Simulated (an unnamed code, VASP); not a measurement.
**Cross-check of Br between VASP and the unnamed code**

One calculation is typed for both programs; each brings its own data sets. How far apart do they land? The cell is taken from a series of runs on this material, whose earlier steps may have relaxed, scaled, displaced or heated it; both programs get it as it stands.

Main program and level: unnamed code; plane waves, with VASP 6.6.1 beside it; HSE06.

**1. Set-up**

It takes space group Cmce (No. 64, orthorhombic). Conventional cell: a = 12.726 Å, b = 4.645 Å, c = 8.702 Å, α = 90.00°, β = 90.00°, γ = 90.00°. Nearest to Br lie 1 Br at 2.29 Å.

**2. The unnamed code: single point, HSE06**

Unnamed-code runs on PAW files that the input asks for by source.

A single point takes one fixed geometry, so differences don't come from the geometry; what else differs is listed under the comparison.

The input, input.yaml:

```yaml
crystal:
  lattice:
    - [0.0, 0.0, 8.7023]
    - [0.0, -4.6451, 0.0]
    - [6.36325, 2.32255, -8.7023]
  atoms:
    - { symbol: Br, position: [0.8741714022, 0.7472357011, 0.7642714022] }
    - { symbol: Br, position: [0.3741714022, 0.5170357011, 0.7642714022] }
    - { symbol: Br, position: [0.6543714022, 0.0170357011, 0.7642714022] }
    - { symbol: Br, position: [0.1543714022, 0.2472357011, 0.7642714022] }
kpoints:
  mp_grid: { grid: [4, 4, 4] }
hamiltonian:
  xc: hse06
  pseudopotentials: { kind: paw, source: dft }
scf:
  occupations: { method: fixed }
  n_extra_bands: 5
  convergence: { dr2_threshold: 1.0e-09 }
output:
  eigenvalues: true
```

The run is started by

```bash
dft run input.yaml --threads 8 --pin off --max-ram 18432MiB --backend cpu --events-out ev --progress --plain --runs-dir out
```

Numbers of over 12 decimals in the logs are rounded to 6 here.

Output:

```text
scf.n_extra_bands = 5 over 34 filled bands (N_el = 68.0): the run solves 39 bands
Engine: dft, aarch64-unknown-linux-gnu
Pseudopotentials: kind: paw
Pseudopotential: Br, paw, valence charge 17, recommended cutoff 680 eV (normal), Br.paw
Functional definition: HSE06
  parameter a = 0.25
  parameter omega = 0.11/bohr
  exchange = pbe_x - a*pbe_x_sr(omega) + a*exact_x_sr(omega)
  correlation = pbe_c
davidson cushion auto → on  (no smearing: the cushion is to keep the highest requested band from converging to the state above it; pin scf.eigensolver.cushion to override)
exact exchange is computed by density-matrix convolution in blocks of its matrices' elements, because memory is short: all the matrices together need a memory limit of at least 20.75 GiB (a later check in the same run can ask for more); the limit here is 17.60 GiB. Converged results can differ within the SCF's convergence thresholds, a real-time propagation's in their last digits. To use them together, give the run m [...]
Crystal: 4 atoms, lattice volume = 257.222 Å³
Basis set: ecut = 680 eV, 10355 PW (Γ)
Bands: 39, of which v1, the nominal top of the filled ones, is band 34 counted from 1 (33 counted from 0)
Symmetry: 8 space group operations
Space group: Cmce (ITA 64), of the structure as read, at distance tolerance 6.4e-5 Å
k-points: 21 of 64
Non-local potential: Br, projectors of the file, l = 0: 2, l = 1: 2, l = 2: 3, l = 3: 1
PAW form: soft (Blöchl's): semilocal exchange-correlation on the pseudo side does not see the compensation charge
PAW frozen core: Br, regenerated for the run's functional, and the local potential with it (the file was generated under x = pbe(κ = 0.804, μ = 0.219515), c = pbe(β = 0.066725))
PAW one-centre angular grid: Br, 590 points (default); XC on 64 Gauss nodes
Initial density: superposition of atomic densities (neutral atoms: chi_scale 0, normalization atom)
Initial wavefunctions: pseudopotential atomic-orbital guess
Functional: x = pbe(κ = 0.804, μ = 0.219515), c = pbe(β = 0.066725), warm-up for x = pbe(κ = 0.804, μ = 0.219515) + 0.25 (exact − pbe) at short range (hse, ω = 0.207870 Å⁻¹), c = pbe(β = 0.066725); HSE06 as pw.x's `hse` composes it (authors' and Libxc's form: `xc: wpbeh`)
iter 1 solved again at ethr=1.81e-3 eV; its pass at ethr=1.00e-1 eV (dr2=1.23e0 eV) is discarded
SCF iter   1: F=—  HF=-24548.185852 eV  |F-HF|=—  |Δ(HF+E_count)|=         —  Δρ=2.48e-2  dr2=1.13e0  ethr=1.81e-3  ⟨swp⟩=8.6  Hψ=4883  notcnv=0
preconditioner: auto → none  [insulator: Δε(μ)=2.298 eV  Ē_g=10.643 eV  n_scr=54 (ndim 8)  ℏωp=12.3 eV  f_vac=0.511]
SCF iter   2: F=—  HF=-24547.806205 eV  |F-HF|=—  |Δ(HF+E_count)|=   3.80e-1  Δρ=9.92e-3  dr2=1.66e-1  ethr=1.66e-3  ⟨swp⟩=3.0  Hψ=1916  notcnv=0  defer=1
iter 3 solved again at ethr=8.26e-6 eV; its pass at ethr=2.44e-4 eV (dr2=5.62e-3 eV) is discarded
SCF iter   3: F=—  HF=-24547.761578 eV  |F-HF|=—  |Δ(HF+E_count)|=   4.46e-2  Δρ=1.33e-3  dr2=5.25e-3  ethr=8.26e-6  ⟨swp⟩=4.4  Hψ=4264  notcnv=0  defer=13
SCF iter   4: F=-24547.760225 eV  HF=-24547.760297 eV  |F-HF|=7.20e-5  |Δ(HF+E_count)|=   1.28e-3  Δρ=4.14e-4  dr2=3.24e-4  ethr=7.71e-6  ⟨swp⟩=4.1  Hψ=2191  notcnv=0  defer=2
SCF 1 stopped early in 4 iterations: F = -24547.760225 eV  dr2 = 3.24e-4
  greatest PAW one-centre occupation: 0.998 electrons in one spin orbital (limit 2), on the Br atom at site 2 (counted from 0), in its partial waves of l = 2
Initial density: handed on by an earlier stage of this run
Initial wavefunctions: those handed on with the density
Functional: x = pbe(κ = 0.804, μ = 0.219515) + 0.25 (exact − pbe) at short range (hse, ω = 0.207870 Å⁻¹), c = pbe(β = 0.066725); HSE06 as pw.x's `hse` composes it (authors' and Libxc's form: `xc: wpbeh`)
Exchange kernel: α = 0.2500, screened, ω = 0.2079 Å⁻¹, Wigner–Seitz truncation, v(0) = 1045.7850 eV·Å³, q-mesh 4×4×4, nearest image of the exchange supercell L = 18.58 Å, pair-density grid 45×40×90, without the augmentation charges, whose exchange is taken in its separable form by FFT convolution over the k-point mesh (the finest that the files' search goes to), smooth part of the exact exchange by density-matrix convolution
Frozen-core exchange: fock
SCF iter   1: F=—  HF=-24555.031323 eV  |F-HF|=—  |Δ(HF+E_count)|=         —  Δρ=3.20e-3  dr2=1.38e-2  ethr=4.77e-6  ⟨swp⟩=8.8  Hψ=4088  notcnv=0
preconditioner: auto → none  [insulator: Δε(μ)=3.166 eV  Ē_g=12.175 eV  n_scr=54 (ndim 8)  ℏωp=12.3 eV  f_vac=0.517]
SCF iter   2: F=—  HF=-24555.015656 eV  |F-HF|=—  |Δ(HF+E_count)|=   1.57e-2  Δρ=1.36e-3  dr2=3.50e-3  ethr=4.77e-6  ⟨swp⟩=4.0  Hψ=2979  notcnv=0
SCF iter   3: F=—  HF=-24555.014199 eV  |F-HF|=—  |Δ(HF+E_count)|=   1.46e-3  Δρ=2.13e-4  dr2=1.54e-3  ethr=3.29e-6  ⟨swp⟩=2.4  Hψ=1817  notcnv=0
SCF iter   4: F=—  HF=-24555.030091 eV  |F-HF|=—  |Δ(HF+E_count)|=   1.59e-2  Δρ=3.68e-4  dr2=2.38e-4  ethr=6.87e-8  ⟨swp⟩=5.6  Hψ=3785  notcnv=0  defer=1
SCF iter   5: F=—  HF=-24555.029977 eV  |F-HF|=—  |Δ(HF+E_count)|=   1.14e-4  Δρ=4.74e-5  dr2=2.86e-5  ethr=6.87e-8  ⟨swp⟩=4.0  Hψ=2973  notcnv=0
SCF iter   6: F=-24555.030189 eV  HF=-24555.030191 eV  |F-HF|=2.59e-6  |Δ(HF+E_count)|=   2.14e-4  Δρ=5.86e-5  dr2=6.28e-6  ethr=3.88e-9  ⟨swp⟩=5.5  Hψ=3182  notcnv=0  defer=2
SCF 2 stopped early in 6 iterations: F = -24555.030189 eV  dr2 = 6.28e-6
hybrid outer 1: dexx = +1.890e-2 eV, tail = 1.38e-4 eV
Exchange kernel: α = 0.2500, screened, ω = 0.2079 Å⁻¹, Wigner–Seitz truncation, v(0) = 1045.7850 eV·Å³, q-mesh 4×4×4, nearest image of the exchange supercell L = 18.58 Å, pair-density grid 45×40×90, without the augmentation charges, whose exchange is taken in its separable form by FFT convolution over the k-point mesh (the finest that the files' search goes to), smooth part of the exact exchange by density-matrix convolution
Frozen-core exchange: fock
SCF iter   1: F=—  HF=-24555.031185 eV  |F-HF|=—  |Δ(HF+E_count)|=         —  Δρ=3.24e-5  dr2=1.89e-6  ethr=1.01e-6  ⟨swp⟩=2.4  Hψ=1815  notcnv=0
preconditioner: auto → none  [insulator: Δε(μ)=3.216 eV  Ē_g=12.177 eV  n_scr=54 (ndim 8)  ℏωp=12.3 eV  f_vac=0.520]
SCF iter   2: F=—  HF=-24555.031189 eV  |F-HF|=—  |Δ(HF+E_count)|=   3.60e-6  Δρ=1.76e-5  dr2=5.04e-7  ethr=2.17e-9  ⟨swp⟩=5.1  Hψ=3466  notcnv=0  defer=6
SCF iter   3: F=—  HF=-24555.031188 eV  |F-HF|=—  |Δ(HF+E_count)|=   1.14e-7  Δρ=8.85e-6  dr2=4.66e-8  ethr=5.55e-10  ⟨swp⟩=3.3  Hψ=1873  notcnv=0  defer=2
SCF iter   4: F=—  HF=-24555.031188 eV  |F-HF|=—  |Δ(HF+E_count)|=   3.09e-7  Δρ=1.36e-6  dr2=4.58e-9  ethr=6.17e-11  ⟨swp⟩=4.9  Hψ=3019  notcnv=0  defer=5
iter 5 solved again at ethr=1.00e-12 eV; its pass at ethr=6.66e-12 eV (dr2=9.19e-11 eV) is discarded
SCF iter   5: F=-24555.031188 eV  HF=-24555.031188 eV  |F-HF|=4.73e-11  |Δ(HF+E_count)|=   3.56e-9  Δρ=2.83e-7  dr2=5.40e-10  ethr=1.29e-12 (applied; sched 1.00e-12)  ⟨swp⟩=2.0  Hψ=4781  notcnv=0
SCF 3 converged in 5 iterations: F = -24555.031188 eV  dr2 = 5.40e-10
  greatest PAW one-centre occupation: 0.998 electrons in one spin orbital (limit 2), on the Br atom at site 3 (counted from 0), in its partial waves of l = 2
hybrid outer 2: dexx = +1.257e-6 eV, tail = 3.27e-8 eV, Δε = 3.42e-3 eV (about 9.84e-5 eV left of the loop's levels)
solve of the band table under the exchange operator: bands taken at once cut from 8 to 7 (density-matrix convolution recomputes the operator for each of 2 groups of k-points), because the solve could otherwise hold 23.04 GiB against the 16.36 GiB of host memory that it is priced against. The band table is unchanged; the solve can take longer. More memory or fewer threads (`--threads`) leaves room for more at once. Th [...]
the search or the solves at the SCF's close seem to have found levels that the self-consistency loop had missed (the run counts 1). By its estimate they hold under 1e-12 electrons; where the run keeps them, the occupations were computed again with them
hybrid SCF converged: 2 outer / 11 inner (+4 warm-up), last move |dexx| = 1.26e-6 eV, tail = 3.27e-8 eV
Stability not checked: this state was not tested for a lower state beside it, because the functional holds exact exchange (a hybrid, or Hartree-Fock), whose exchange loop this test does not read (fock_operator; see scf.lower_state_search)
Free energy (F): -24555.031187 eV
Frozen-core exchange: fock
Harris-Foulkes:  -24555.031187 eV  (|F-HF|=4.73e-11)
Internal energy: -24555.031187 eV  (E = F + TS)
E sigma→0 (E₀):  -24555.031187 eV
Fermi energy:    -2.122660 eV
--- Per-component energies (eV) ---
  E_band       = -2875.823513
  E_kinetic    = 810.424306
  E_local      = -17950.711388  (includes V_loc(G=0)·N_el)
  E_nonlocal   = -3188.573755
  E_hartree    = 7240.204342
  E_xc         = -522.984024
  E_vxc        = -444.282647  (∫ρ·V_xc dr)
  E_exx        = -302.466906  (= α·E_x^exact, valence–valence)
  E_paw        = -6227.496701  (= ΣΔE_a)
  E_vpaw       = 4021.845281  (= ΣTr[D̂ρ^β])
  E_aug_tail   = -0.000525  (compensation charges beyond the density's cutoff)
  E_ewald      = -4408.203507
  E_core_change = -5.223028  (= ΣΔE_core)
  E_smearing   = -0.000000  (= −TS)
  E_closure    = 0.000000  (closes the sum)
  Σ components = -24555.031187   (vs F -24555.031187, Δ=0.00e0)
--- Band table (eV; the first three rows and the last of 21) ---
  k-point 0: bands = [... 30 lower, -3.1394, -2.8226, -2.4481, -2.1271, 1.0934, 1.7026, 4.0757, 5.6160, ... 1 higher]
  k-point 1: bands = [... 30 lower, -3.1394, -2.8362, -2.4480, -2.1267, 1.0970, 1.7021, 4.4835, 5.9285, ... 1 higher]
  k-point 2: bands = [... 30 lower, -3.1394, -2.8496, -2.4479, -2.1263, 1.1005, 1.7015, 5.3095, 5.9793, ... 1 higher]
  k-point 20: bands = [... 30 lower, -2.5693, -2.5693, -2.1227, -2.1227, 1.4788, 1.4788, 6.3564, 6.3564, ... 1 higher]
```

It took 2.4 min on 8 threads of Arm Neoverse V2, shared host; peak memory 14 GiB.

**3. VASP: single point, HSE06**

The same cell, functional and mesh now go to VASP, with its own data sets.

Lines of VASP's logs that name or quote its potential files are left out.

The run reads the wave functions of an earlier VASP run, which isn't shown here.

The input, INCAR:

```
SYSTEM = Br
PREC = Accurate
ENCUT = 400
EDIFF = 1E-06
NELM = 100
ISMEAR = 0
SIGMA = 0.01
LREAL = .FALSE.
ALGO = Normal
LHFCALC = .TRUE.
AEXX = 0.25
GGA = PE
HFSCREEN = 0.208
LASPH = .TRUE.
NBANDS = 20
PRECFOCK = Fast
LORBIT = 11
LWAVE = .FALSE.
LCHARG = .FALSE.
KPAR = 8
NCORE = 2
ISIF = 2
```

The input, POSCAR:

```
Br
1.0
    0.0000000000      0.0000000000      8.7023000000
    0.0000000000     -4.6451000000      0.0000000000
    6.3632500000      2.3225500000     -8.7023000000
Br
4
Direct
    0.8741714022      0.7472357011      0.7642714022
    0.3741714022      0.5170357011      0.7642714022
    0.6543714022      0.0170357011      0.7642714022
    0.1543714022      0.2472357011      0.7642714022
```

The input, KPOINTS:

```
Automatic mesh
0
Gamma
4 4 4
0 0 0
```

PAW data sets: Br (PBE family, release 64).

The run is started by

```bash
mpirun -np 16 vasp_std
```

Output:

```text
[banner, memory and clock lines left out]
running   16 mpi-ranks, on    1 nodes
 distrk:  each k-point on    2 cores,    8 groups
 distr:  one band on    2 cores,    1 groups

 POSCAR found type information on POSCAR Br
 POSCAR found :  1 types and       4 ions
 LDA part: xc-table for (Slater+PW92), standard interpolation
 found WAVECAR, reading the header
 POSCAR, INCAR and KPOINTS ok, starting setup
 FFT: planning ... GRIDC
 FFT: planning ... GRID_SOFT
 FFT: planning ... GRID
 reading WAVECAR
 the WAVECAR file was read successfully
 initial charge from wavefunction
 entering main loop
       N       E                     dE             d eps       ncg     rms          rms(c)
DAV:   1    -0.906127956952E+01   -0.90613E+01   -0.78744E-01   848   0.386E+00    0.122E+00
DAV:   2    -0.907202837230E+01   -0.10749E-01   -0.29648E-02   932   0.817E-01    0.844E-01
DAV:   3    -0.907056082745E+01    0.14675E-02   -0.91351E-04   980   0.179E-01    0.496E-01
DAV:   4    -0.906991299571E+01    0.64783E-03   -0.34393E-04   956   0.116E-01    0.284E-01
DAV:   5    -0.906970650436E+01    0.20649E-03   -0.14617E-04   952   0.711E-02    0.162E-01
DAV:   6    -0.906964052309E+01    0.65981E-04   -0.47185E-05   976   0.392E-02    0.925E-02
DAV:   7    -0.906961745742E+01    0.23066E-04   -0.14406E-05   960   0.218E-02    0.529E-02
DAV:   8    -0.906960832664E+01    0.91308E-05   -0.45846E-06   952   0.125E-02    0.303E-02
DAV:   9    -0.906960417501E+01    0.41516E-05   -0.14611E-06   608   0.750E-03    0.175E-02
DAV:  10    -0.906960207699E+01    0.20980E-05   -0.88361E-07   604   0.580E-03    0.100E-02
DAV:  11    -0.906960091341E+01    0.11636E-05   -0.30747E-07   596   0.333E-03    0.585E-03
DAV:  12    -0.906960022953E+01    0.68387E-06   -0.17885E-07   576   0.251E-03
   1 F= -.90696002E+01 E0= -.90696002E+01  d E =-.127122E-25
```

Hardware: 16 MPI ranks of Intel Xeon Platinum 8375C at 2.90GHz (Ice Lake), shared host.

From OUTCAR (step 3):

```text
ion  position               nearest neighbor table
   1  0.874  0.747  0.764-   3 2.29
   2  0.374  0.517  0.764-   4 2.29
   3  0.654  0.017  0.764-   1 2.29
   4  0.154  0.247  0.764-   2 2.29

  LATTYP: Found a base centered orthorhombic cell.
 ALAT       =     4.6451000000
 B/A-ratio  =     2.7397687886
 C/A-ratio  =     1.8734365245

 Subroutine GETGRP returns: Found  8 space group operations
 (whereof  2 operations were pure point group operations)

The static configuration has the point symmetry C_2 .
 The point group associated with its full space group is D_2h.

 Found     21 irreducible k-points:

   k-points           NKPTS =     21   k-points in BZ     NKDIM =     64   number of bands    NBANDS=     20

   dimension x,y,z NGX =    60 NGY =   30 NGZ =   72
   dimension x,y,z NGXF=   120 NGYF=   60 NGZF=  144

   ENCUT  =  400.0 eV  29.40 Ry    5.42 a.u.  14.19  7.57 17.98*2*pi/ulx,y,z

   NELECT =      28.0000    total number of electrons

 k-points in reciprocal lattice and weights: Automatic mesh
   0.00000000  0.00000000  0.00000000       0.016
   0.25000000  0.00000000  0.00000000       0.062
   0.50000000  0.00000000  0.00000000       0.016
   0.00000000  0.25000000  0.00000000       0.062
   0.25000000  0.25000000  0.00000000       0.125
   0.50000000  0.25000000  0.00000000       0.062
  -0.25000000  0.25000000  0.00000000       0.125
   0.00000000  0.50000000  0.00000000       0.031
   0.25000000  0.50000000  0.00000000       0.062
[...]
0.00000000  0.00000000  0.50000000       0.016
   0.50000000  0.00000000  0.50000000       0.016

  exchange ACFDT corr.  =         0.00000000  see jH, gK, PRB 81, 115126

 average (electrostatic) potential at core
       1 -65.1284       2 -65.1284       3 -65.1284       4 -65.1284

 E-fermi :  -4.1615

 k-point     1 :       0.0000    0.0000    0.0000
  band No.  band energies     occupation
    ...
     10      -6.5706      2.00000
     11      -5.2475      2.00000
     12      -4.9320      2.00000
     13      -4.5580      2.00000
     14      -4.2390      2.00000
     15      -1.0171      0.00000
     16      -0.4005      0.00000
     17       1.9737      0.00000
     18       3.5125      0.00000
     19       4.2629      0.00000
    ...

 k-point     2 :       0.2500    0.0000    0.0000
  band No.  band energies     occupation
    ...
     10      -6.4441      2.00000
     11      -5.2480      2.00000
     12      -4.8217      2.00000
     13      -4.7193      2.00000
     14      -4.3282      2.00000
     15      -0.9953      0.00000
     16      -0.5680      0.00000
     17       2.5459      0.00000
     18       3.4642      0.00000
     19       4.7931      0.00000
    ...

 k-point     3 :       0.5000    0.0000    0.0000
  band No.  band energies     occupation
    ...
     10      -6.4283      2.00000
     11      -5.0629      2.00000
     12      -5.0629      2.00000
     13      -4.5648      2.00000
     14      -4.5648      2.00000
     15      -0.8453      0.00000
     16      -0.8453      0.00000
     17       3.6262      0.00000
     18       3.6262      0.00000
     19       4.5331      0.00000
    ...

  Total       -0.0468908      0.1536915      0.6102036     -0.0000000     -0.0000000      0.0000000
  in kB       -0.2920719      0.9573092      3.8008196     -0.0000000     -0.0000000      0.0000000
  external PRESSURE =       1.4886856 kB  Pullay stress =       0.0000000 kB

  energy-cutoff  :      400.00
  volume of cell :      257.22
      direct lattice vectors                 reciprocal lattice vectors
     0.000000000  0.000000000  8.702300000     0.157152399  0.000000000  0.114912150
     0.000000000 -4.645100000  0.000000000     0.078576199 -0.215280618  0.000000000
     6.363250000  2.322550000 -8.702300000     0.157152399  0.000000000  0.000000000

 POSITION                                       TOTAL-FORCE (eV/Angst)
 -----------------------------------------------------------------------------------
      4.86325     -1.69593      0.95638        -0.000000      0.089192      0.197937
      4.86325     -0.62662     -3.39477        -0.000000     -0.089192      0.197937
      4.86325      1.69593     -0.95638        -0.000000     -0.089192     -0.197937
      4.86325      0.62662     -5.30753         0.000000      0.089192     -0.197937
 -----------------------------------------------------------------------------------
    total drift:                                0.000021     -0.000018     -0.000014

  FREE ENERGIE OF THE ION-ELECTRON SYSTEM (eV)
  ---------------------------------------------------
  free  energy   TOTEN  =        -9.0696002295 eV

  energy  without entropy=       -9.0696002295  energy(sigma->0) =       -9.06960023

 total charge
# of ion       s       p       d       tot
------------------------------------------
    1        1.629   3.130   0.038   4.797
    2        1.629   3.130   0.038   4.797
    3        1.629   3.130   0.038   4.797
    4        1.629   3.130   0.038   4.797
--------------------------------------------------
tot          6.515  12.521   0.154  19.189

[... 3 further parts left out ...]
```

The run ends at a pressure of 0.15 GPa, with forces up to 0.22 eV/Å.

**4. Side by side**

Known differences besides the potentials themselves: exact exchange at q = 0 is treated differently, which shows on coarse meshes; VASP keeps PBE cores, the unnamed code makes them for the functional; fixed occupations in the unnamed code, narrow Gaussian smearing in VASP; the data sets hold 68 valence electrons in the unnamed code (on PAW files that the input asks for by source) and 28 in VASP; the cutoff is 680 eV in the unnamed code and 400 eV in VASP; VASP takes a coarser grid for exact exchange (PRECFOCK = Fast). Total energies have different zeros and are not compared.

The two programs side by side:

| quantity | unnamed code | VASP | difference |
| --- | --- | --- | --- |
| gap on the k mesh (eV) | 3.216 | 3.217 | -0.001 |

A gap on the mesh is an upper bound, since the band edges may lie between its points.

**5. What came out**

| Property | Result |
| --- | --- |
| difference in gap on the k mesh (single point, HSE06) | -7.3e-4 eV |

In words: The difference in gap on the k mesh is -7.3e-4 eV (single point, HSE06), within the 0.08 eV picked in this series as the mark of a large difference. The data sets hold unlike numbers of valence electrons (68 in the unnamed code and 28 in VASP), so part of the differences may come from the potentials. How closely two codes agree says nothing of how well the functional describes the real material.

[Lines on the potential files, build, host, timing and source positions are cut from VASP's logs without a mark.]

[Logs are printed without paths, hosts, clocks, repeated set-up lines and the standing remarks that a program may print on its own settings, such as how far it seeks lower states.]

[Hosts, paths, dates, database ids (printed as entryN), source tags and the programs' standing remarks are cut or masked in the printed files.]

[VASP runs that did not converge can be left out without a line of their own.]
